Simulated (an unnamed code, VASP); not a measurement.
## SiNi in two plane-wave programs

One calculation is typed for both programs; each brings its own data sets. How far apart do they land? The structure shown is the end of the unnamed-code relaxation below.

Main program and level: unnamed code; plane waves, with VASP 6.6.1 beside it; PBEsol.

**1. Starting point**

The structure is orthorhombic, space group Pnma (No. 62). The conventional cell has a = 4.961 Å, b = 3.335 Å, c = 5.316 Å, α = 90.00°, β = 90.00°, γ = 90.00°. Ni has 6 Si at 2.23 to 2.33 Å nearest. Nearest to Si lie 6 Ni at 2.23 to 2.33 Å. Farther neighbours are not listed.

**2. The unnamed code: relaxation, PBEsol**

The unnamed code runs on its PAW soft_1 files.

This run makes the geometry at which the two programs are then compared.

The input, input.yaml:

```yaml
crystal:
  lattice:
    - [5.1112735619, 0.0, 0.0]
    - [0.0, 3.3477920068, 0.0]
    - [0.0, 0.0, 5.5186446263]
  atoms:
    - { symbol: Ni, position: [0.0092283221, 0.25, 0.1870318991] }
    - { symbol: Ni, position: [0.4907716779, 0.75, 0.6870318991] }
    - { symbol: Ni, position: [0.5092283221, 0.25, 0.3129681009] }
    - { symbol: Ni, position: [0.9907716779, 0.75, 0.8129681009] }
    - { symbol: Si, position: [0.3210584237, 0.75, 0.0862769018] }
    - { symbol: Si, position: [0.1789415763, 0.25, 0.5862769018] }
    - { symbol: Si, position: [0.8210584237, 0.75, 0.4137230982] }
    - { symbol: Si, position: [0.6789415763, 0.25, 0.9137230982] }
kpoints:
  mp_grid: { grid: [9, 13, 8] }
scf:
  occupations: { method: fermi_dirac, width: 0.05 }
hamiltonian:
  xc: pbesol
  pseudopotentials: { kind: paw, paw: { folder: soft_1 }, xc_functional: pbe }
basis:
  ecutwfc: 600
output:
  forces: true
  stress: true
  write_density: true
  write_potential: true
  elf: true
  volumetric_format: npy
relax:
  f_tol: 0.005
  max_steps: 70
  cell: { stress_tol: 0.02, p_target: 15 }
```

On the command line:

```bash
dft run input.yaml --threads 4 --pin off --max-ram 10240MiB --backend cpu --events-out ev --progress --plain --runs-dir out
```

Numbers of over 12 decimals in the logs are rounded to 6 here.

What it wrote:

```text
Engine: dft, aarch64-unknown-linux-gnu
Pseudopotentials: kind: paw
Pseudopotential: Ni, paw, valence charge 18, recommended cutoff 420 eV (normal), soft_1/Ni.paw
Pseudopotential: Si, paw, valence charge 4, recommended cutoff 420 eV (normal), soft_1/Si.paw
Functional definition: PBEsol
  exchange = pbesol_x
  correlation = pbesol_c
Crystal: 8 atoms, lattice volume = 94.432 Å³
Basis set: ecut = 600 eV, 3151 PW (Γ), exchange–correlation on 90×54×90 points (8 copies of the dense FFT grid, shifted against one another)
Bands: 53, of which v1, the nominal top of the filled ones, is band 44 counted from 1 (43 counted from 0)
Symmetry: 8 space group operations
Space group: Pnma (ITA 62), of the structure as read, at distance tolerance 4.6e-5 Å
k-points: 175 of 936
Non-local potential: Ni, projectors of the file, l = 0: 3, l = 1: 2, l = 2: 3, l = 3: 1
Non-local potential: Si, projectors of the file, l = 0: 2, l = 1: 2, l = 2: 1
PAW form: soft (Blöchl's): semilocal exchange-correlation on the pseudo side does not see the compensation charge
PAW frozen core: Ni, regenerated for the run's functional, and the local potential with it (the file was generated under x = pbe(κ = 0.804, μ = 0.219515), c = pbe(β = 0.066725))
PAW frozen core: Si, regenerated for the run's functional, and the local potential with it (the file was generated under x = pbe(κ = 0.804, μ = 0.219515), c = pbe(β = 0.066725))
PAW one-centre angular grid: Ni, 590 points (default); XC on 64 Gauss nodes
PAW one-centre angular grid: Si, 110 points (default); XC on 64 Gauss nodes
Initial density: superposition of atomic densities (chi_scale 0.1, normalization cell, long waves kept (reshape's long-wave potential 0.00 eV rms))
Initial wavefunctions: pseudopotential atomic-orbital guess
Functional: x = pbesol(κ = 0.804, μ = 0.123457), c = pbesol(β = 0.046)
SCF iter   1: F=—  HF=-25712.225058 eV  |F-HF|=—  |Δ(HF+E_count)|=         —  Δρ=7.67e-2  dr2=6.82e0  ethr=3.10e-3  ⟨swp⟩=6.2  Hψ=39734  notcnv=0  defer=28
preconditioner: auto → Kerker (q_TF=auto, 2.696 Å⁻¹)  [metal: Δε(μ)=0.022 eV  Ē_g=7.618 eV  σ=0.050 eV  W_gap=0.11  n_scr=34 (ndim 8)  ℏωp=28.6 eV  f_vac=0.000  D(μ)=1.43/eV (n_scr^D=4)]
SCF iter   2: F=—  HF=-25711.278459 eV  |F-HF|=—  |Δ(HF+E_count)|=   9.47e-1  Δρ=3.57e-2  dr2=1.99e0  ethr=3.10e-3  ⟨swp⟩=2.1  Hψ=11875  notcnv=0  defer=353
SCF iter   3: F=—  HF=-25710.723408 eV  |F-HF|=—  |Δ(HF+E_count)|=   5.55e-1  Δρ=2.19e-2  dr2=4.66e-1  ethr=2.26e-3  ⟨swp⟩=2.3  Hψ=14864  notcnv=0  defer=353
SCF iter   4: F=—  HF=-25710.645400 eV  |F-HF|=—  |Δ(HF+E_count)|=   7.80e-2  Δρ=6.30e-3  dr2=2.13e-2  ethr=5.30e-4  ⟨swp⟩=3.0  Hψ=15553  notcnv=0  defer=334
SCF iter   5: F=—  HF=-25710.645402 eV  |F-HF|=—  |Δ(HF+E_count)|=   2.09e-6  Δρ=2.52e-3  dr2=5.01e-3  ethr=2.42e-5  ⟨swp⟩=2.4  Hψ=16153  notcnv=0  defer=328
SCF iter   6: F=—  HF=-25710.646192 eV  |F-HF|=—  |Δ(HF+E_count)|=   7.90e-4  Δρ=8.12e-4  dr2=5.10e-4  ethr=5.69e-6  ⟨swp⟩=2.2  Hψ=16557  notcnv=0  defer=328
SCF iter   7: F=—  HF=-25710.646218 eV  |F-HF|=—  |Δ(HF+E_count)|=   2.67e-5  Δρ=1.15e-4  dr2=1.35e-5  ethr=5.79e-7  ⟨swp⟩=2.5  Hψ=16125  notcnv=0  defer=328
SCF iter   8: F=—  HF=-25710.646222 eV  |F-HF|=—  |Δ(HF+E_count)|=   3.45e-6  Δρ=3.19e-5  dr2=7.71e-7  ethr=1.54e-8  ⟨swp⟩=2.7  Hψ=15385  notcnv=0  defer=328
SCF iter   9: F=-25710.646222 eV  HF=-25710.646222 eV  |F-HF|=1.05e-8  |Δ(HF+E_count)|=   2.36e-7  Δρ=4.62e-6  dr2=1.68e-8  ethr=1.14e-10  ⟨swp⟩=8.1  Hψ=66707  notcnv=0
SCF 1 converged in 9 iterations: F = -25710.646222 eV  dr2 = 1.68e-8
  Residual-converged pass: ⟨swp⟩=1.0  Hψ=9975  notcnv=0  max |occ|·‖R‖ = 7.0e-9 eV (tolerance 1.0e-8 eV)  dr2=1.68e-8  dr2_onsite=3.96e-9  max |Δocc| = 4.6e-11
  greatest PAW one-centre occupation: 1.001 electrons in one spin orbital (limit 2), on the Ni atom at site 3 (counted from 0), in its partial waves of l = 1
relax step   1: F+E_penalty+E_count = -25710.64622166 eV  Δ(F+E_penalty+E_count) = +0.000e0 eV  max|allowed force component| = 6.272e-4 eV/Å  Δτ_max = 0.0000 Å  P = -0.003 GPa  Ω = 94.432 Å³  (9 SCF iters, dr2 threshold 1.00e-7 eV, accepted)
[...]
relax step   8: F+E_penalty+E_count = -25710.35922835 eV  Δ(F+E_penalty+E_count) = -2.806e-5 eV  max|allowed force component| = 1.356e-3 eV/Å  Δτ_max = 0.0004 Å  P = +14.997 GPa  Ω = 87.939 Å³  energy of the carried Pulay correction = -1.649e-7 eV  (6 SCF iters, dr2 threshold 1.14e-9 eV, accepted)
[...]
relax step   9: F+E_penalty+E_count = -25710.35922890 eV  Δ(F+E_penalty+E_count) = -5.588e-7 eV  max|allowed force component| = 1.357e-3 eV/Å  Δτ_max = 0.0000 Å  P = +14.997 GPa  Ω = 87.939 Å³  stress off target by 8.92e-3 GPa  SCF on the basis re-selected at this cell (its energy is not comparable with the rows above)  (7 SCF iters)
basis re-selected at this cell: Δ(F+E_penalty+E_count) = -5.588e-7 eV, ΔP = -0.000 GPa vs the last step (what re-selecting the basis moved, of the pressure what is left beyond the Pulay correction that the steps carried, after the strain that the cell walked since its last selection, with what the two solves' SCF thresholds leave and, on support functions, any second-order correction that the steps lacked; it is no m [...]
SCF converged after 7 iterations
Free energy (F): -25710.359229 eV
Harris-Foulkes:  -25710.359229 eV  (|F-HF|=0.00e0)
Internal energy: -25710.343222 eV  (E = F + TS)
E sigma→0 (E₀):  -25710.351225 eV
Entropy (-TS):   -0.016007 eV (-2.001 meV/atom)
Fermi energy:    16.383682 eV
--- Per-component energies (eV) ---
  E_band       = -1182.156729
  E_kinetic    = 1561.418215
  E_local      = -14535.852126  (includes V_loc(G=0)·N_el)
  E_nonlocal   = -377.824584
  E_hartree    = 7679.242643
  E_xc         = -690.141172
  E_vxc        = -796.207205  (∫ρ·V_xc dr)
  E_paw        = -8477.382825  (= ΣΔE_a)
  E_vpaw       = -2392.177365  (= ΣTr[D̂ρ^β])
  E_aug_tail   = 0.001048  (compensation charges beyond the density's cutoff)
  E_ewald      = -10870.719821
  E_core_change = 0.915400  (= ΣΔE_core)
  E_smearing   = -0.016007  (= −TS)
  E_closure    = -0.000000  (closes the sum)
  Σ components = -25710.359229   (vs F -25710.359229, Δ=0.00e0)
--- Forces (eV/Å), atoms counted from 1 ---
  atom   1  Ni    -0.00135678     0.00000000     0.00016989
  atom   2  Ni     0.00135678     0.00000000     0.00016989
  atom   3  Ni    -0.00135678     0.00000000    -0.00016989
  atom   4  Ni     0.00135678     0.00000000    -0.00016989
  atom   5  Si    -0.00021829    -0.00000000     0.00022159
  atom   6  Si     0.00021829     0.00000000     0.00022159
  atom   7  Si    -0.00021829     0.00000000    -0.00022159
  atom   8  Si     0.00021829     0.00000000    -0.00022159
  max |Σ_I F_I| component: 0.00e0 eV/Å
--- Stress (GPa, compression-positive) ---
       14.991083       0.000000       0.000000
        0.000000      14.999058       0.000000
        0.000000       0.000000      15.000294
  P = ⅓ Tr σ = 14.9968 GPa (149.968 kbar)
--- Band table (eV; the first three rows and the last of 175) ---
  k-point 0: bands = [... 40 lower, 14.5950, 14.7138, 15.2003, 15.5191, 17.1098, 18.0815, 19.6278, 20.1886, ... 5 higher]
  k-point 1: bands = [... 40 lower, 14.8255, 14.9776, 15.1804, 15.4323, 17.2907, 18.3020, 19.3325, 20.2783, ... 5 higher]
  k-point 2: bands = [... 40 lower, 14.9968, 14.9993, 15.4266, 15.6050, 17.6220, 18.6622, 18.8456, 20.3067, ... 5 higher]
  k-point 174: bands = [... 40 lower, 14.2632, 14.2632, 14.3099, 14.3099, 18.9910, 18.9910, 19.5521, 19.5521, ... 5 higher]
--- Relaxed structure (7 steps of the walk, 7 accepted, 2 SCFs on fresh bases) ---
  F+E_penalty+E_count = -25710.35922890 eV   max|allowed force component| = 1.357e-3 eV/Å   (the final SCF, on the basis selected at the relaxed cell)
  cell:  # Å, volume = 87.9386 Å³
    - [4.960665, 0.0, 0.0]
    - [0.0, 3.334680, 0.0]
    - [0.0, 0.0, 5.316006]
  atoms:
    - { symbol: Ni, position: [0.012990, 0.25, 0.183440] }
    - { symbol: Ni, position: [0.487010, 0.750000, 0.683440] }
    - { symbol: Ni, position: [0.512990, 0.25, 0.316560] }
    - { symbol: Ni, position: [0.987010, 0.750000, 0.816560] }
    - { symbol: Si, position: [0.325461, 0.750000, 0.092393] }
    - { symbol: Si, position: [0.174539, 0.25, 0.592393] }
    - { symbol: Si, position: [0.825461, 0.750000, 0.407607] }
    - { symbol: Si, position: [0.674539, 0.25, 0.907607] }
```

Run time: 4.2 min. Hardware: 4 threads of Arm Neoverse V1, shared host; peak memory 1.3 GiB.

**3. VASP: single point, PBEsol, pair 1**

The same cell, functional, mesh and smearing now go to VASP, with its own data sets.

Lines of VASP's logs that name or quote its potential files are left out.

The input, INCAR:

```
SYSTEM = SiNi
PREC = Accurate
ENCUT = 600
EDIFF = 1E-06
NELM = 120
ISMEAR = -1
SIGMA = 0.05
LREAL = .FALSE.
ALGO = Normal
GGA = PS
NBANDS = 36
LASPH = .TRUE.
LORBIT = 11
LWAVE = .FALSE.
LCHARG = .FALSE.
ISIF = 2
GGA_COMPAT = .FALSE.
KPAR = 2
```

The input, POSCAR:

```
SiNi
1.0
    4.9606648689      0.0000000000      0.0000000000
    0.0000000000      3.3346800093      0.0000000000
    0.0000000000      0.0000000000      5.3160063813
Ni Si
4 4
Direct
    0.0129898554      0.2500000000      0.1834395806
    0.4870101446      0.7500000000      0.6834395806
    0.5129898554      0.2500000000      0.3165604194
    0.9870101446      0.7500000000      0.8165604194
    0.3254605201      0.7500000000      0.0923927607
    0.1745394799      0.2500000000      0.5923927607
    0.8254605201      0.7500000000      0.4076072393
    0.6745394799      0.2500000000      0.9076072393
```

The input, KPOINTS:

```
Automatic mesh
0
Gamma
9 13 8
0 0 0
```

The projector-augmented-wave data sets are Ni and Si (PBE family, release 64).

On the command line:

```bash
mpirun -np 2 vasp_std
```

What it wrote:

```text
[banner, memory and clock lines left out]
running    2 mpi-ranks, on    1 nodes
 distrk:  each k-point on    1 cores,    2 groups
 distr:  one band on    1 cores,    1 groups

 POSCAR found type information on POSCAR NiSi
 POSCAR found :  2 types and       8 ions
|                                                                             |
|               ----> ADVICE to this user running VASP <----                  |
|                                                                             |
|     You enforced a specific xc type in the INCAR file but a different       |
|     [... a line on the potential file left out ...]
|     I HOPE YOU KNOW WHAT YOU ARE DOING!                                     |
|                                                                             |

 LDA part: xc-table for (Slater+PW92), standard interpolation
 POSCAR, INCAR and KPOINTS ok, starting setup
 FFT: planning ... GRIDC
 FFT: planning ... GRID_SOFT
 FFT: planning ... GRID
 WAVECAR not read
 entering main loop
       N       E                     dE             d eps       ncg     rms          rms(c)
DAV:   1     0.399083963780E+03    0.39908E+03   -0.27008E+04 12600   0.209E+03
DAV:   2    -0.233971286557E+02   -0.42248E+03   -0.40831E+03 12600   0.413E+02
DAV:   3    -0.586591143365E+02   -0.35262E+02   -0.34160E+02 13644   0.142E+02
DAV:   4    -0.599907022292E+02   -0.13316E+01   -0.13203E+01 15488   0.251E+01
DAV:   5    -0.600312016548E+02   -0.40499E-01   -0.40469E-01 15832   0.421E+00    0.314E+01
DAV:   6    -0.675596480737E+02   -0.75284E+01   -0.16615E+02 14608   0.187E+02    0.349E+01
DAV:   7    -0.518264980512E+02    0.15733E+02   -0.50847E+01 14652   0.117E+02    0.665E+00
DAV:   8    -0.521439932503E+02   -0.31750E+00   -0.70672E+00 18424   0.188E+01    0.432E+00
DAV:   9    -0.519786062175E+02    0.16539E+00   -0.70497E-01 14604   0.120E+01    0.815E-01
DAV:  10    -0.519762442030E+02    0.23620E-02   -0.35263E-02 14840   0.186E+00    0.453E-01
DAV:  11    -0.519747367632E+02    0.15074E-02   -0.50540E-03 18636   0.881E-01    0.144E-01
DAV:  12    -0.519746652001E+02    0.71563E-04   -0.31501E-04 14592   0.123E-01    0.687E-02
DAV:  13    -0.519746388354E+02    0.26365E-04   -0.53054E-05 19480   0.558E-02    0.264E-02
DAV:  14    -0.519746384005E+02    0.43492E-06   -0.12859E-05 16704   0.229E-02    0.833E-03
DAV:  15    -0.519746381405E+02    0.26000E-06   -0.26624E-06  8384   0.255E-02
   1 F= -.51974638E+02 E0= -.51966700E+02  d E =-.158759E-01
```

Parts of OUTCAR (step 3):

```text
ion  position               nearest neighbor table
   1  0.013  0.250  0.183-   8 2.23   7 2.25   7 2.25   6 2.32   5 2.33   5 2.33   4 2.57   4 2.57
                             3 2.58   3 2.58
   2  0.487  0.750  0.683-   7 2.23   8 2.25   8 2.25   5 2.32   6 2.33   6 2.33   3 2.57   3 2.57
                             4 2.58   4 2.58
   3  0.513  0.250  0.317-   6 2.23   5 2.25   5 2.25   8 2.32   7 2.33   7 2.33   2 2.57   2 2.57
                             1 2.58   1 2.58
   4  0.987  0.750  0.817-   5 2.23   6 2.25   6 2.25   7 2.32   8 2.33   8 2.33   1 2.57   1 2.57
                             2 2.58   2 2.58
   5  0.325  0.750  0.092-   4 2.23   3 2.25   3 2.25   2 2.32   1 2.33   1 2.33   8 2.60   8 2.60
                             7 2.99   7 2.99
   6  0.175  0.250  0.592-   3 2.23   4 2.25   4 2.25   1 2.32   2 2.33   2 2.33   7 2.60   7 2.60
                             8 2.99   8 2.99
   7  0.825  0.750  0.408-   2 2.23   1 2.25   1 2.25   4 2.32   3 2.33   3 2.33   6 2.60   6 2.60
                             5 2.99   5 2.99
   8  0.675  0.250  0.908-   1 2.23   2 2.25   2 2.25   3 2.32   4 2.33   4 2.33   5 2.60   5 2.60
                             6 2.99   6 2.99

  LATTYP: Found a simple orthorhombic cell.
 ALAT       =     3.3346800093
 B/A-ratio  =     1.4875984667
 C/A-ratio  =     1.5941578702

 Subroutine GETGRP returns: Found  8 space group operations
 (whereof  2 operations were pure point group operations)

The static configuration has the point symmetry S_2 .
 The point group associated with its full space group is D_2h.

 Found    175 irreducible k-points:

   k-points           NKPTS =    175   k-points in BZ     NKDIM =    175   number of bands    NBANDS=     36

   dimension x,y,z NGX =    40 NGY =   28 NGZ =   42
   dimension x,y,z NGXF=    80 NGYF=   56 NGZF=   84

   ENCUT  =  600.0 eV  44.10 Ry    6.64 a.u.   9.91  6.66 10.62*2*pi/ulx,y,z

   NELECT =      56.0000    total number of electrons

 k-points in reciprocal lattice and weights: Automatic mesh
   0.00000000  0.00000000  0.00000000       0.001
   0.11111111  0.00000000  0.00000000       0.002
   0.22222222  0.00000000  0.00000000       0.002
   0.33333333  0.00000000  0.00000000       0.002
   0.44444444  0.00000000  0.00000000       0.002
   0.00000000  0.07692308  0.00000000       0.002
   0.11111111  0.07692308  0.00000000       0.004
   0.22222222  0.07692308  0.00000000       0.004
   0.33333333  0.07692308  0.00000000       0.004
[...]
0.33333333  0.46153846  0.50000000       0.004
   0.44444444  0.46153846  0.50000000       0.004

 average (electrostatic) potential at core
       1 -80.2718       2 -80.2718       3 -80.2718       4 -80.2718       5 -77.6547
       6 -77.6547       7 -77.6547       8 -77.6547

 E-fermi :  11.8020

 k-point     1 :       0.0000    0.0000    0.0000
  band No.  band energies     occupation
    ...
     24       9.5791      2.00000
     25      10.0435      2.00000
     26      10.1481      2.00000
     27      10.6102      2.00000
     28      10.9357      2.00000
     29      12.5280      0.00000
     30      13.4918      0.00000
     31      15.0523      0.00000
     32      15.6328      0.00000
     33      15.6614      0.00000
    ...

 k-point     2 :       0.1111    0.0000    0.0000
  band No.  band energies     occupation
    ...
     24       9.5926      2.00000
     25      10.0876      2.00000
     26      10.2829      2.00000
     27      10.5932      2.00000
     28      10.8553      2.00000
     29      12.9433      0.00000
     30      13.6574      0.00000
     31      14.8927      0.00000
     32      15.6718      0.00000
     33      15.7210      0.00000
    ...

 k-point     3 :       0.2222    0.0000    0.0000
  band No.  band energies     occupation
    ...
     24       9.6089      2.00000
     25       9.9500      2.00000
     26      10.3460      2.00000
     27      10.8000      2.00000
     28      11.0824      2.00000
     29      13.8937      0.00000
     30      14.0482      0.00000
     31      14.4140      0.00000
     32      15.6800      0.00000
     33      15.9647      0.00000
    ...

  Total        8.3119561      8.2671018      8.2940342     -0.0000000      0.0000000      0.0000000
  in kB      151.4377944    150.6205812    151.1112697     -0.0000000      0.0000000      0.0000000
  external PRESSURE =     151.0565484 kB  Pullay stress =       0.0000000 kB

  energy-cutoff  :      600.00
  volume of cell :       87.94
      direct lattice vectors                 reciprocal lattice vectors
     4.960664869  0.000000000  0.000000000     0.201585881  0.000000000  0.000000000
     0.000000000  3.334680009  0.000000000     0.000000000  0.299878848  0.000000000
     0.000000000  0.000000000  5.316006381     0.000000000  0.000000000  0.188111136

 POSITION                                       TOTAL-FORCE (eV/Angst)
 -----------------------------------------------------------------------------------
      0.06444      0.83367      0.97517         0.012884     -0.000000     -0.008694
      2.41589      2.50101      3.63317        -0.012884      0.000000     -0.008694
      2.54477      0.83367      1.68284         0.012884     -0.000000      0.008694
      4.89623      2.50101      4.34084        -0.012884      0.000000      0.008694
      1.61450      2.50101      0.49116        -0.002892      0.000000      0.006470
      0.86583      0.83367      3.14916         0.002892      0.000000      0.006470
      4.09483      2.50101      2.16684        -0.002892      0.000000     -0.006470
      3.34616      0.83367      4.82485         0.002892      0.000000     -0.006470
 -----------------------------------------------------------------------------------
    total drift:                               -0.000000     -0.000000      0.000000

  FREE ENERGIE OF THE ION-ELECTRON SYSTEM (eV)
  ---------------------------------------------------
  free  energy   TOTEN  =       -51.9746381405 eV

  energy  without entropy=      -51.9587622109  energy(sigma->0) =      -51.96670018

 total charge
# of ion       s       p       d       tot
------------------------------------------
    1        0.549   0.760   8.513   9.822
    2        0.549   0.760   8.513   9.822
    3        0.549   0.760   8.513   9.822
    4        0.549   0.760   8.513   9.822
    5        0.758   0.905   0.000   1.663
    6        0.758   0.905   0.000   1.663
    7        0.758   0.905   0.000   1.663
    8        0.758   0.905   0.000   1.663
--------------------------------------------------
tot          5.228   6.660  34.051  45.940

[... 3 further parts left out ...]
```

The run ends at a pressure of 15.11 GPa, with forces up to 0.016 eV/Å.

**4. Comparison**

Known differences besides the potentials themselves: the data sets hold 88 valence electrons in the unnamed code (on its PAW soft_1 files) and 56 in VASP; the unnamed code makes its cores anew for this functional, VASP keeps those of its PBE data sets; the unnamed code's pressure holds a Pulay correction, VASP's none. Total energies have different zeros and are not compared.

Both answers:

| quantity | unnamed code | VASP | difference |
| --- | --- | --- | --- |
| pressure (GPa) | 15.00 | 15.11 | -0.11 |

The largest component of a force difference here is 14 meV/Å.

[end of part 1 of 2]

[Lines on the potential files, build, host, timing and source positions are cut from VASP's logs without a mark.]

[Logs are printed without paths, hosts, clocks, repeated set-up lines and the standing remarks that a program may print on its own settings, such as how far it seeks lower states.]

[Hosts, paths, dates, database ids (printed as entryN), source tags and the programs' standing remarks are cut or masked in the printed files.]

[VASP runs that did not converge can be left out without a line of their own.]
